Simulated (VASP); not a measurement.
# BiAu2 (Fd-3m) in VASP: further runs, part 2 of 2

VASP 6.6.1. Earlier steps stand in the parts before.

## 4. Single point, PBEsol (19.64 Å³/atom)

This run uses another cell than the first one, of 19.64 Å³/atom.

Input file INCAR:

```
PREC = Accurate ; ENCUT = 520
EDIFF = 1E-7 ; ISMEAR = 0
SIGMA = 0.1 ; LREAL = F
LASPH = T ; NELM = 100
ALGO = Fast ; ISIF = 2
LWAVE = F ; LCHARG = F
GGA = PS ; NBANDS = 46
```

Input file KPOINTS:

```
regular mesh
0
Gamma
  8 8 8
```

Input file POSCAR:

```
BiAu2
1.0
    0.0000000000      3.8911290633      3.8911290633
    3.8911290633      0.0000000000      3.8911290633
    3.8911290633      3.8911290633      0.0000000000
Bi Au
2 4
Direct
    0.5000000000      0.5000000000      0.5000000000
    0.7500000000      0.7500000000      0.7500000000
    0.1250000000      0.1250000000      0.1250000000
    0.6250000000      0.1250000000      0.1250000000
    0.1250000000      0.1250000000      0.6250000000
    0.1250000000      0.6250000000      0.1250000000
```

Started as:

```bash
$ cat potpaw_PBE.64/Bi_d/POTCAR potpaw_PBE.64/Au/POTCAR > POTCAR
$ mpirun -np 1 vasp_std > vasp.out
```

It took 95 s on 1 thread of Intel Xeon 6975P-C (Granite Rapids), shared host; peak memory 0.32 GiB.

It converged, with:

```yaml
Free_energy: -24.4974 eV
Pressure: 8.7 GPa
Band_gap_on_the_k_mesh: zero (bands 37 and 38 overlap by 2.26 eV)
```

Levels at points of the mesh, in eV from the Fermi level:
```
           k point  band 33  band 34  band 35  band 36  band 37  band 38  band 39  band 40  band 41  band 42
(0.00, 0.00, 0.00)    -2.26    -1.57    -1.57    -1.57     0.01     0.12     0.12     0.12     2.06     2.06
(0.50, 0.00, 0.00)    -2.77    -2.04    -2.04    -1.57     0.37     0.76     0.76     2.46     3.80     3.80
(0.50, 0.50, 0.00)    -3.26    -3.26    -1.43    -1.43     1.41     1.41     3.32     3.32     3.55     3.55
```

Caveat: the cell stands under pressure; the PAW data sets were made with another functional, which shifts forces and pressure a little; spin-orbit coupling is left out, which moves the levels of the heavy elements.

## 5. Single point, PBEsol (20.27 Å³/atom)

This run uses another cell than the first one, of 20.27 Å³/atom.

Input file INCAR:

```
  PREC = Accurate
  ENCUT = 520
  EDIFF = 1E-7
  ISMEAR = 0
  SIGMA = 0.1
  LREAL = False
  LASPH = True
  NELM = 60
  ALGO = Fast
  ISIF = 2
  LWAVE = False
  LCHARG = False
  GGA = PS
  NBANDS = 46
```

KPOINTS is that of step 4.

Edit POSCAR of step 4 so:

```diff
@@ -2,5 +2,5 @@
 1.0
-    0.0000000000      3.8911290633      3.8911290633
-    3.8911290633      0.0000000000      3.8911290633
-    3.8911290633      3.8911290633      0.0000000000
+    0.0000000000      3.9320913267      3.9320913267
+    3.9320913267      0.0000000000      3.9320913267
+    3.9320913267      3.9320913267      0.0000000000
 Bi Au
```

Potentials or basis: VASP PAW PBE potentials, release 64 (Bi_d, Au).

Started as:

```bash
$ cat potpaw_PBE.64/Bi_d/POTCAR potpaw_PBE.64/Au/POTCAR > POTCAR
$ mpirun -np 1 vasp_std > vasp.out
```

OUTCAR:

```text
PREC = Accurate
   ENCUT = 520
   EDIFF = 1E-7
   ISMEAR = 0
   LREAL = False
   LASPH = True
   NELM = 60
   ISIF = 2
   GGA = PS

 ion  position               nearest neighbor table
   1  0.500  0.500  0.500-   3 3.26   5 3.26   3 3.26   5 3.26   4 3.26   6 3.26   4 3.26   6 3.26
                             6 3.26   3 3.26   5 3.26   4 3.26   2 3.41   2 3.41   2 3.41   2 3.41
   2  0.750  0.750  0.750-   4 3.26   6 3.26   4 3.26   6 3.26   3 3.26   5 3.26   3 3.26   5 3.26
                             3 3.26   5 3.26   4 3.26   6 3.26   1 3.41   1 3.41   1 3.41   1 3.41
   3  0.125  0.125  0.125-   4 2.78   5 2.78   6 2.78   5 2.78   6 2.78   4 2.78   1 3.26   2 3.26
                             1 3.26   2 3.26   1 3.26   2 3.26
[... 1393 lines left out ...]
  Total        2.8991457      2.8991457      2.8991457      0.0000000      0.0000000      0.0000000
  in kB       38.2014499     38.2014499     38.2014499      0.0000000      0.0000000      0.0000000
  external PRESSURE =      38.2014499 kB  Pullay stress =       0.0000000 kB

 VOLUME and BASIS-vectors are now :
 -----------------------------------------------------------------------------
  energy-cutoff  :      520.00
  volume of cell :      121.59
      direct lattice vectors                 reciprocal lattice vectors
     0.000000000  3.932091327  3.932091327    -0.127158796  0.127158796  0.127158796
     3.932091327  0.000000000  3.932091327     0.127158796 -0.127158796  0.127158796
     3.932091327  3.932091327  0.000000000     0.127158796  0.127158796 -0.127158796

 POSITION                                       TOTAL-FORCE (eV/Angst)
 -----------------------------------------------------------------------------------
      3.93209      3.93209      3.93209        -0.000000     -0.000000     -0.000000
      5.89814      5.89814      5.89814         0.000000      0.000000      0.000000
      0.98302      0.98302      0.98302         0.000000     -0.000000     -0.000000
      0.98302      2.94907      2.94907         0.000000     -0.000000     -0.000000
      2.94907      2.94907      0.98302         0.000000     -0.000000     -0.000000
      2.94907      0.98302      2.94907         0.000000     -0.000000     -0.000000
 -----------------------------------------------------------------------------------
    total drift:                               -0.000000     -0.000000      0.000000

  FREE ENERGIE OF THE ION-ELECTRON SYSTEM (eV)
  ---------------------------------------------------
  free  energy   TOTEN  =       -24.6454063965 eV

  energy  without entropy=      -24.6351295562  energy(sigma->0) =      -24.64026798
```

OSZICAR:

```text
N       E                     dE             d eps       ncg     rms          rms(c)
DAV:   1     0.810914866150E+03    0.81091E+03   -0.36740E+04  2668   0.191E+03
DAV:   2     0.659051409451E+02   -0.74501E+03   -0.71906E+03  2708   0.520E+02
DAV:   3    -0.219865938892E+02   -0.87892E+02   -0.83787E+02  2880   0.170E+02
DAV:   4    -0.260452902937E+02   -0.40587E+01   -0.40002E+01  3052   0.365E+01
DAV:   5    -0.262032246571E+02   -0.15793E+00   -0.15789E+00  3506   0.765E+00    0.168E+01
RMM:   6    -0.247718686974E+02    0.14314E+01   -0.45737E+00  2837   0.921E+00    0.112E+01
RMM:   7    -0.246632822660E+02    0.10859E+00   -0.29421E-01  3374   0.308E+00    0.575E+00
RMM:   8    -0.246460978545E+02    0.17184E-01   -0.11003E-01  3393   0.175E+00    0.470E-01
RMM:   9    -0.246449632706E+02    0.11346E-02   -0.25105E-02  3834   0.120E+00    0.133E-01
RMM:  10    -0.246453589967E+02   -0.39573E-03   -0.63644E-03  4170   0.415E-01    0.986E-02
RMM:  11    -0.246454058180E+02   -0.46821E-04   -0.67718E-04  4485   0.150E-01    0.502E-02
RMM:  12    -0.246454048835E+02    0.93457E-06   -0.75080E-05  3869   0.530E-02    0.941E-03
RMM:  13    -0.246454067054E+02   -0.18219E-05   -0.23646E-05  4518   0.249E-02    0.437E-03
RMM:  14    -0.246454064734E+02    0.23195E-06   -0.20408E-06  3677   0.708E-03    0.814E-04
RMM:  15    -0.246454063965E+02    0.76952E-07   -0.48706E-07  2275   0.355E-03
   1 F= -.24645406E+02 E0= -.24640268E+02  d E =-.102768E-01
```

Wall time 94 s (1 thread of Intel Xeon 6975P-C (Granite Rapids), shared host); peak memory 0.33 GiB.

Results:

| Property | Result |
| --- | --- |
| Free energy | -24.6454 eV |
| Pressure | 3.8 GPa |
| Band gap on the k mesh | zero (bands 37 and 38 overlap by 2.18 eV) |

Levels at points of the mesh, in eV from the Fermi level:
```tsv
k point	band 33	band 34	band 35	band 36	band 37	band 38	band 39	band 40	band 41	band 42
(0.00, 0.00, 0.00)	-2.13	-1.58	-1.58	-1.58	0.08	0.09	0.09	0.09	2.12	2.12
(0.50, 0.00, 0.00)	-2.73	-1.97	-1.97	-1.58	0.36	0.71	0.71	2.36	3.65	3.65
(0.50, 0.50, 0.00)	-3.17	-3.17	-1.42	-1.42	1.36	1.36	3.19	3.19	3.44	3.44
```

Caveat: the cell stands under pressure; the PAW data sets were made with another functional, which shifts forces and pressure a little; spin-orbit coupling is left out, which moves the levels of the heavy elements.

## 6. Single point, PBEsol

This run uses another cell than the first one, of 20.89 Å³/atom.

Input file INCAR:

```
PREC = Accurate
ENCUT = 520
EDIFF = 1E-7
ISMEAR = 0
SIGMA = 0.1
LREAL = False
LASPH = True
NELM = 80
ALGO = Fast
ISIF = 2
LWAVE = False
LCHARG = False
GGA = PS
NBANDS = 46
```

Input file KPOINTS:

```
Automatic mesh
0
Gamma
  8 8 8
```

Edit POSCAR of step 5 so:

```diff
@@ -2,5 +2,5 @@
 1.0
-    0.0000000000      3.9320913267      3.9320913267
-    3.9320913267      0.0000000000      3.9320913267
-    3.9320913267      3.9320913267      0.0000000000
+    0.0000000000      3.9722174790      3.9722174790
+    3.9722174790      0.0000000000      3.9722174790
+    3.9722174790      3.9722174790      0.0000000000
 Bi Au
```

Potentials or basis: VASP PAW PBE potentials, release 64 (Bi_d, Au).

Started as:

```bash
$ cat potpaw_PBE.64/Bi_d/POTCAR potpaw_PBE.64/Au/POTCAR > POTCAR
$ mpirun -np 1 vasp_std > vasp.out
```

It took 92 s on 1 thread of Intel Xeon 6975P-C (Granite Rapids), shared host; peak memory 0.33 GiB.

The run converged. Its results:

```yaml
Free_energy: -24.6891 eV
Pressure: -0.2 GPa
Band_gap_on_the_k_mesh: zero (bands 37 and 38 overlap by 2.10 eV)
```

Levels at points of the mesh, in eV from the Fermi level:
| k point | band 35 | band 36 | band 37 | band 38 | band 39 | band 40 |
| --- | --- | --- | --- | --- | --- | --- |
| (0.00, 0.00, 0.00) | -1.59 | -1.59 | 0.06 | 0.06 | 0.06 | 0.16 |
| (0.50, 0.00, 0.00) | -1.91 | -1.59 | 0.36 | 0.67 | 0.67 | 2.27 |
| (0.50, 0.50, 0.00) | -1.42 | -1.42 | 1.31 | 1.31 | 3.06 | 3.06 |

Caveat: the PAW data sets were made with another functional, which shifts forces and pressure a little; spin-orbit coupling is left out, which moves the levels of the heavy elements.

## 7. Overview

```tsv
cell	further INCAR settings	gap on the mesh (eV)	pressure (GPa)
a = 5.383 Å, angles 60.0°, 6 atoms	ALGO = Fast; EDIFF = 1e-07; NBANDS = 46	none	21.7
a = 5.444 Å, angles 60.0°, 6 atoms	ALGO = Fast; EDIFF = 1e-06; NBANDS = 46	none	14.6
a = 5.503 Å, angles 60.0°, 6 atoms	ALGO = Fast; EDIFF = 1e-07; NBANDS = 46	none	8.7
a = 5.561 Å, angles 60.0°, 6 atoms	ALGO = Fast; EDIFF = 1e-07; NBANDS = 46	none	3.8
a = 5.618 Å, angles 60.0°, 6 atoms	ALGO = Fast; EDIFF = 1e-07; NBANDS = 46	none	-0.2
```

Alike in all rows: task single point; level PBEsol; potentials or basis VASP PAW PBE potentials, release 64 (Bi_d, Au); no spin polarisation; k mesh 8 × 8 × 8; cutoff (eV) 520; smearing gaussian 0.1 eV.

Caveats: the PAW data sets were made with another functional, which shifts forces and pressure a little; spin-orbit coupling is left out, which moves the levels of the heavy elements; the cell stands under pressure (at least some runs).

Absolute energies hang on the potentials; compare differences alone.
